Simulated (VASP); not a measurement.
# Si (P6/mmm) in VASP: further runs, part 2 of 2

VASP 6.6.1.

## (4) Single point, r2SCAN (strain -0.0300 x Voigt [1, 1, 0, 0, 0, 0], atoms carried along)

POSCAR reads:

```
Si
1.0
    2.5419265304      0.0000000000      0.0000000000
   -1.2709632652      2.2013729499      0.0000000000
    0.0000000000      0.0000000000      2.4663543900
Si
1
Direct
    0.0000000000      0.0000000000      0.0000000000
```

INCAR.step1 reads:

```
SYSTEM = Si
ALGO = Normal
EDIFF = 1E-4
ENCUT = 520
GGA = PE
ISMEAR = 0
LASPH = .True.
LCHARG = .False.
LREAL = .False.
LWAVE = .True.
NBANDS = 8
NELM = 100
PREC = Accurate
SIGMA = 0.15
```

INCAR.step2 reads:

```
SYSTEM = Si
ALGO = Normal
EDIFF = 1E-7
ENCUT = 520
ISIF = 2
ISMEAR = 0
ISTART = 1
LASPH = .True.
LCHARG = .False.
LMIXTAU = .True.
LREAL = .False.
LWAVE = .False.
METAGGA = R2SCAN
NBANDS = 8
NELM = 100
PREC = Accurate
SIGMA = 0.15
```

KPOINTS reads:

```
k-points
0
Gamma
  24 24 20
  0 0 0
```

Potentials or basis: VASP PAW PBE potentials, release 64 (Si).

Command:

```bash
$ cat potpaw_PBE.64/Si/POTCAR > POTCAR
$ cp INCAR.step1 INCAR
$ mpirun -np 1 vasp_std > vasp.out
$ cp INCAR.step2 INCAR
$ mpirun -np 1 vasp_std > vasp.out
```

OUTCAR:

```text
SYSTEM = Si
   EDIFF = 1E-7
   ENCUT = 520
   ISIF = 2
   ISMEAR = 0
   ISTART = 1
   LASPH = .True.
   LREAL = .False.
   METAGGA = R2SCAN
   NELM = 100
   PREC = Accurate

 ion  position               nearest neighbor table
   1  0.000  0.000  0.000-

  LATTYP: Found a hexagonal cell.
 ALAT       =     2.5419265304
 C/A-ratio  =     0.9702697385

  Lattice vectors:

 A1 = (   2.5419265304,   0.0000000000,   0.0000000000)
 A2 = (  -1.2709632652,   2.2013729499,   0.0000000000)
 A3 = (   0.0000000000,   0.0000000000,   2.4663543900)

Analysis of symmetry for initial positions (statically):
=====================================================================
 Subroutine PRICEL returns:
 Original cell was already a primitive cell.

 Routine SETGRP: Setting up the symmetry group for a
 hexagonal supercell.

 Subroutine GETGRP returns: Found 24 space group operations
 (whereof 24 operations were pure point group operations)
 out of a pool of 24 trial point group operations.

The static configuration has the point symmetry D_6h.

Analysis of symmetry for dynamics (positions and initial velocities):
[... 156 lines left out ...]

  energy without entropy =       -8.28493401  energy(sigma->0) =       -8.28673677

 E-fermi :  10.5382     XC(G=0): -11.9364

 val. band max:       10.5256017642   @ k =   0.2917   0.0000   0.1500
 cond. band min:      10.5471011916   @ k =   0.2083   0.2083   0.2000
 fundamental gap:      0.0214994274
 Fermi energy:        10.5381629904

 k-point     1 :       0.0000    0.0000    0.0000
  band No.  band energies     occupation
      1      -5.0009      2.00000
      2      18.0964      0.00000
      3      18.3685      0.00000
      4      22.9831      0.00000
      5      22.9831      0.00000
      6      24.1455      0.00000
      7      24.1455      0.00000
      8      30.0630      0.00000
[... 243 lines left out ...]
 k-point    24 :       0.4583    0.0417    0.0000
  band No.  band energies     occupation
      1       2.1540      2.00000
      2       3.4565      2.00000
      3      15.5080      0.00000
      4      18.9880      0.00000
      5      24.1975      0.00000
      6      26.2006      0.00000
      7      29.3403      0.00000
      8      30.9252      0.00000

 [... further k-points ...]
[... 5 lines left out ...]
  --------------------------------------------------------------------------------------
  -------------------------------------------------------------------------------------
  Total        1.1463210      1.1463210      0.3431917      0.0000000     -0.0000000      0.0000000
  in kB      133.0775294    133.0775294     39.8414646      0.0000000     -0.0000000      0.0000000
  external PRESSURE =     101.9988411 kB  Pullay stress =       0.0000000 kB

 VOLUME and BASIS-vectors are now :
 -----------------------------------------------------------------------------
  energy-cutoff  :      520.00
  volume of cell :       13.80
      direct lattice vectors                 reciprocal lattice vectors
     2.541926530  0.000000000  0.000000000     0.393402401  0.227130982  0.000000000
    -1.270963265  2.201372950  0.000000000     0.000000000  0.454261964  0.000000000
     0.000000000  0.000000000  2.466354390     0.000000000  0.000000000  0.405456736

 POSITION                                       TOTAL-FORCE (eV/Angst)
 -----------------------------------------------------------------------------------
      0.00000      0.00000      0.00000         0.000000      0.000000      0.000000
 -----------------------------------------------------------------------------------
    total drift:                               -0.000000     -0.000000     -0.000000

  FREE ENERGIE OF THE ION-ELECTRON SYSTEM (eV)
  ---------------------------------------------------
  free  energy   TOTEN  =        -8.2885395257 eV

  energy  without entropy=       -8.2849340070  energy(sigma->0) =       -8.28673677
```

Run time: 3.3 min. Hardware: 1 thread of AMD EPYC 9R45 (Zen 5), shared host; peak memory 0.13 GiB.

Results:

```
Free energy            : -8.2885 eV
Pressure               : 10.2 GPa
Band gap on the k mesh : none (metal or under the smearing width)
```

Stress tensor (GPa, compression positive):
```
13.31  0.00  0.00
 0.00 13.31  0.00
 0.00  0.00  3.98
```

Caveat: the PAW data sets were made with another functional, which shifts forces and pressure a little.

## (5) Single point, r2SCAN (strain -0.0150 x Voigt [1, 1, 0, 0, 0, 0], atoms carried along)

POSCAR reads:

```
Si
1.0
    2.5812346727      0.0000000000      0.0000000000
   -1.2906173364      2.2354147996      0.0000000000
    0.0000000000      0.0000000000      2.4663543900
Si
1
Direct
    0.0000000000      0.0000000000      0.0000000000
```

INCAR.step1 reads:

```
PREC = Accurate
ENCUT = 520
ISMEAR = 0
SIGMA = 0.15
LREAL = F
LASPH = T
NELM = 80
NBANDS = 8
GGA = PE
ALGO = Normal
EDIFF = 1E-4
LWAVE = T
LCHARG = F
```

INCAR.step2 reads:

```
PREC = Accurate
ENCUT = 520
EDIFF = 1E-6
ISMEAR = 0
SIGMA = 0.15
LREAL = F
LASPH = T
NELM = 80
ALGO = Normal
ISIF = 2
LWAVE = F
LCHARG = F
METAGGA = R2SCAN
LMIXTAU = T
NBANDS = 8
ISTART = 1
```

KPOINTS reads:

```
Automatic mesh
0
Gamma
  24 24 20
```

Potentials or basis: VASP PAW PBE potentials, release 64 (Si).

Command:

```bash
$ cat potpaw_PBE.64/Si/POTCAR > POTCAR
$ cp INCAR.step1 INCAR
$ mpirun -np 1 vasp_std > vasp.out
$ cp INCAR.step2 INCAR
$ mpirun -np 1 vasp_std > vasp.out
```

OUTCAR:

```text
PREC = Accurate
   ENCUT = 520
   EDIFF = 1E-6
   ISMEAR = 0
   LREAL = F
   LASPH = T
   NELM = 80
   ISIF = 2
   METAGGA = R2SCAN
   ISTART = 1

 ion  position               nearest neighbor table
   1  0.000  0.000  0.000-

  LATTYP: Found a hexagonal cell.
 ALAT       =     2.5812346727
 C/A-ratio  =     0.9554940572

  Lattice vectors:

 A1 = (   2.5812346727,   0.0000000000,   0.0000000000)
[... 191 lines left out ...]
      6      23.4238      0.00000
      7      23.4238      0.00000
      8      29.2434      0.00000
[... 243 lines left out ...]
 k-point    24 :       0.4583    0.0417    0.0000
  band No.  band energies     occupation
      1       1.7995      2.00000
      2       3.1439      2.00000
      3      14.8277      0.00000
      4      18.3136      0.00000
      5      23.7702      0.00000
      6      26.0094      0.00000
      7      28.6237      0.00000
      8      30.5838      0.00000

 [... further k-points ...]
[... 5 lines left out ...]
  --------------------------------------------------------------------------------------
  -------------------------------------------------------------------------------------
  Total        0.6258091      0.6258091      0.2696077     -0.0000000     -0.0000000      0.0000000
  in kB       70.4549214     70.4549214     30.3530056     -0.0000000     -0.0000000      0.0000000
  external PRESSURE =      57.0876161 kB  Pullay stress =       0.0000000 kB

 VOLUME and BASIS-vectors are now :
 -----------------------------------------------------------------------------
  energy-cutoff  :      520.00
  volume of cell :       14.23
      direct lattice vectors                 reciprocal lattice vectors
     2.581234673  0.000000000  0.000000000     0.387411501  0.223672135  0.000000000
    -1.290617336  2.235414800  0.000000000     0.000000000  0.447344269  0.000000000
     0.000000000  0.000000000  2.466354390     0.000000000  0.000000000  0.405456736

 POSITION                                       TOTAL-FORCE (eV/Angst)
 -----------------------------------------------------------------------------------
      0.00000      0.00000      0.00000         0.000000      0.000000      0.000000
 -----------------------------------------------------------------------------------
    total drift:                               -0.000000      0.000000     -0.000000

  FREE ENERGIE OF THE ION-ELECTRON SYSTEM (eV)
  ---------------------------------------------------
  free  energy   TOTEN  =        -8.3156685578 eV

  energy  without entropy=       -8.3118618859  energy(sigma->0) =       -8.31376522
```

OUTCAR.step1:

```text
PREC = Accurate
   ENCUT = 520
   ISMEAR = 0
   LREAL = F
   LASPH = T
[... 482 lines left out ...]

 POSITION                                       TOTAL-FORCE (eV/Angst)
 -----------------------------------------------------------------------------------
      0.00000      0.00000      0.00000         0.000000      0.000000      0.000000
 -----------------------------------------------------------------------------------
    total drift:                               -0.000000      0.000000     -0.000000

  FREE ENERGIE OF THE ION-ELECTRON SYSTEM (eV)
  ---------------------------------------------------
  free  energy   TOTEN  =        -5.0984406862 eV

  energy  without entropy=       -5.0940950348  energy(sigma->0) =       -5.09626786
```

OSZICAR.step1:

```text
N       E                     dE             d eps       ncg     rms          rms(c)
DAV:   1    -0.239473976915E+01   -0.23947E+01   -0.18174E+03 11608   0.382E+02
DAV:   2    -0.508921750696E+01   -0.26945E+01   -0.25872E+01 15616   0.311E+01
DAV:   3    -0.510537671152E+01   -0.16159E-01   -0.16145E-01 12336   0.253E+00
DAV:   4    -0.510539507795E+01   -0.18366E-04   -0.18368E-04 17376   0.886E-02
DAV:   5    -0.510539508310E+01   -0.51556E-08   -0.52301E-08 12360   0.889E-04    0.316E+00
DAV:   6    -0.510131128380E+01    0.40838E-02   -0.14591E-03 12952   0.197E-01    0.181E+00
DAV:   7    -0.509844360823E+01    0.28677E-02   -0.34680E-03 12248   0.311E-01    0.166E-01
DAV:   8    -0.509844068623E+01    0.29220E-05   -0.91882E-05 11416   0.598E-02
   1 F= -.50984407E+01 E0= -.50962679E+01  d E =-.434565E-02
```

Wall time 3.4 min (1 thread of AMD EPYC 9R45 (Zen 5), shared host); peak memory 0.14 GiB.

What came out:

```yaml
Free_energy: -8.3157 eV
Pressure: 5.7 GPa
Band_gap_on_the_k_mesh: none (metal or under the smearing width)
```

Levels at points of the mesh, in eV from the Fermi level:
```
           k point  band 1  band 2  band 3  band 4  band 5  band 6  band 7
(0.00, 0.00, 0.00)  -15.24    7.71    8.12   11.72   11.72   13.29   13.29
(0.50, 0.00, 0.00)   -7.99   -7.44    5.83    6.99   13.73   15.69   18.62
(0.00, 0.00, 0.50)  -10.13   -7.86   15.71   15.71   16.08   16.08   17.92
(0.50, 0.00, 0.50)   -3.48   -2.28   -1.88    1.57    9.76   13.42   13.55
```

Caveat: the PAW data sets were made with another functional, which shifts forces and pressure a little.

## (6) Single point, r2SCAN (strain +0.0150 x Voigt [1, 1, 0, 0, 0, 0], atoms carried along)

POSCAR reads:

```
Si
1.0
    2.6598509571      0.0000000000      0.0000000000
   -1.3299254786      2.3034984991      0.0000000000
    0.0000000000      0.0000000000      2.4663543900
Si
1
Direct
    0.0000000000      0.0000000000      0.0000000000
```

INCAR.step1 reads:

```
  PREC = Accurate
  ENCUT = 520
  ISMEAR = 0
  SIGMA = 0.15
  LREAL = False
  LASPH = True
  NELM = 100
  NBANDS = 8
  GGA = PE
  ALGO = Normal
  EDIFF = 1E-4
  LWAVE = True
  LCHARG = False
```

INCAR.step2 reads:

```
  PREC = Accurate
  ENCUT = 520
  EDIFF = 1E-6
  ISMEAR = 0
  SIGMA = 0.15
  LREAL = False
  LASPH = True
  NELM = 100
  ALGO = Normal
  ISIF = 2
  LWAVE = False
  LCHARG = True
  METAGGA = R2SCAN
  LMIXTAU = True
  LELF = True
  LVHAR = True
  NBANDS = 8
  ISTART = 1
```

KPOINTS reads:

```
regular mesh
0
Gamma
  24 24 20
```

Potentials or basis: VASP PAW PBE potentials, release 64 (Si).

Command:

```bash
$ cat potpaw_PBE.64/Si/POTCAR > POTCAR
$ cp INCAR.step1 INCAR
$ mpirun -np 1 vasp_std > vasp.out
$ cp INCAR.step2 INCAR
$ mpirun -np 1 vasp_std > vasp.out
```

Wall time 3.3 min (1 thread of AMD EPYC 9R45 (Zen 5), shared host); peak memory 0.14 GiB.

It converged, with:

```
Free energy            : -8.3273 eV
Pressure               : -1.2 GPa
Band gap on the k mesh : none (metal or under the smearing width)
```

Stress tensor (GPa, compression positive):
```
-2.15  0.00  0.00
 0.00 -2.15  0.00
 0.00  0.00  0.57
```

Levels at points of the mesh, in eV from the Fermi level:
```tsv
k point	band 1	band 2	band 3	band 4	band 5
(0.00, 0.00, 0.00)	-14.69	7.94	8.66	10.39	10.39
(0.50, 0.00, 0.00)	-8.09	-7.08	5.11	6.68	13.63
(0.00, 0.00, 0.50)	-9.49	-7.41	14.38	14.38	15.65
(0.50, 0.00, 0.50)	-3.03	-2.40	-1.90	1.83	9.09
```

Caveat: the PAW data sets were made with another functional, which shifts forces and pressure a little.

## (7) Summary

| cell | gap on the mesh (eV) | pressure (GPa) |
| --- | --- | --- |
| strain -0.0600 x Voigt [1, 1, 0, 0, 0, 0], atoms carried along | none | 21.5 |
| strain -0.0450 x Voigt [1, 1, 0, 0, 0, 0], atoms carried along | none | 15.4 |
| strain -0.0300 x Voigt [1, 1, 0, 0, 0, 0], atoms carried along | none | 10.2 |
| strain -0.0150 x Voigt [1, 1, 0, 0, 0, 0], atoms carried along | none | 5.7 |
| strain +0.0150 x Voigt [1, 1, 0, 0, 0, 0], atoms carried along | none | -1.2 |

Alike in all rows: task single point; level r2SCAN; potentials or basis VASP PAW PBE potentials, release 64 (Si); no spin polarisation; k mesh 24 × 24 × 20; cutoff (eV) 520; smearing gaussian 0.15 eV.

Caveats: the PAW data sets were made with another functional, which shifts forces and pressure a little (some runs); so large a pressure means that the cell lies far from this level's equilibrium, or that cutoff or potentials fall short (some runs); the potentials were made for another functional, which shifts forces and pressure (some runs).

Total energies depend on the potentials used, so only differences within one code and one set of settings carry meaning.
